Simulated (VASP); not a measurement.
An input for VASP 6.6.1 (TmIr):

The input run.py:

```python
from ase.calculators.vasp import Vasp
from ase.dft.dos import DOS
from ase.io import read

atoms = read('TmIr.xyz')
calc = Vasp(
    directory='calc',
    pp='PBE',
    setups={'base': 'minimal'},
    prec='Accurate',
    encut=520,
    ediff=1e-06,
    ismear=-1,
    sigma=0.05,
    lreal=False,
    lasph=True,
    nelm=53,
    algo='Fast',
    isif=2,
    lwave=False,
    lcharg=False,
    magmom=[[0.333, 0.497, -0.048], [-0.385, -0.667, -0.002]],
    lorbit=11,
    lsorbit=True,
    gga_compat=False,
    lorbmom=True,
    lmaxmix=6,
    ldautype=2,
    ldauprint=1,
    gga='XX',
    ldau_luj={'Ir': {'L': 2, 'U': 4, 'J': 0.5}, 'Tm': {'L': 3, 'U': 8, 'J': 0.5}},
    kpts=[6, 6, 6],
    gamma=True,
)
atoms.calc = calc

print('energy (eV):', atoms.get_potential_energy())
print('free energy (eV):', atoms.get_potential_energy(force_consistent=True))
print('forces (eV/A):')
print(atoms.get_forces())
print('stress (eV/A^3, Voigt):', atoms.get_stress())
print('Fermi level (eV):', calc.get_fermi_level())
dos = DOS(calc, width=0.2, window=(-10, 10), npts=201)
print('E - E_F (eV), DOS (1/eV)')
for e, g in zip(dos.get_energies(), dos.get_dos()):
    print(f'{e:8.3f} {g:10.4f}')
```

TmIr.xyz

```xyz
2
Lattice="3.3981580000 0.0364830000 0.0334470000 0.0364830000 3.3616730000 -0.0462610000 0.0334470000 -0.0462610000 3.3012670000" Properties=species:S:1:pos:R:3 pbc="T T T"
Ir     0.0000000000      0.0000000000      0.0000000000
Tm     1.7340440000      1.6759475000      1.6442265000
```

Potentials or basis: VASP PAW PBE potentials, release 64 (Ir, Tm).

The run is started by

```bash
$ python run.py
```

Q: How does this run end?

A: The run stopped without a result. It printed:

Output:

```text
Traceback (most recent call last):
  ...
ValueError: The truth value of an array with more than one element is ambiguous. Use a.any() or a.all()
```

The VASP run behind this (2 atoms in its input) lasted 5.1 s of wall time on one MPI rank of Intel Xeon Platinum 8375C (Ice Lake). The host was shared, so the time is rough.
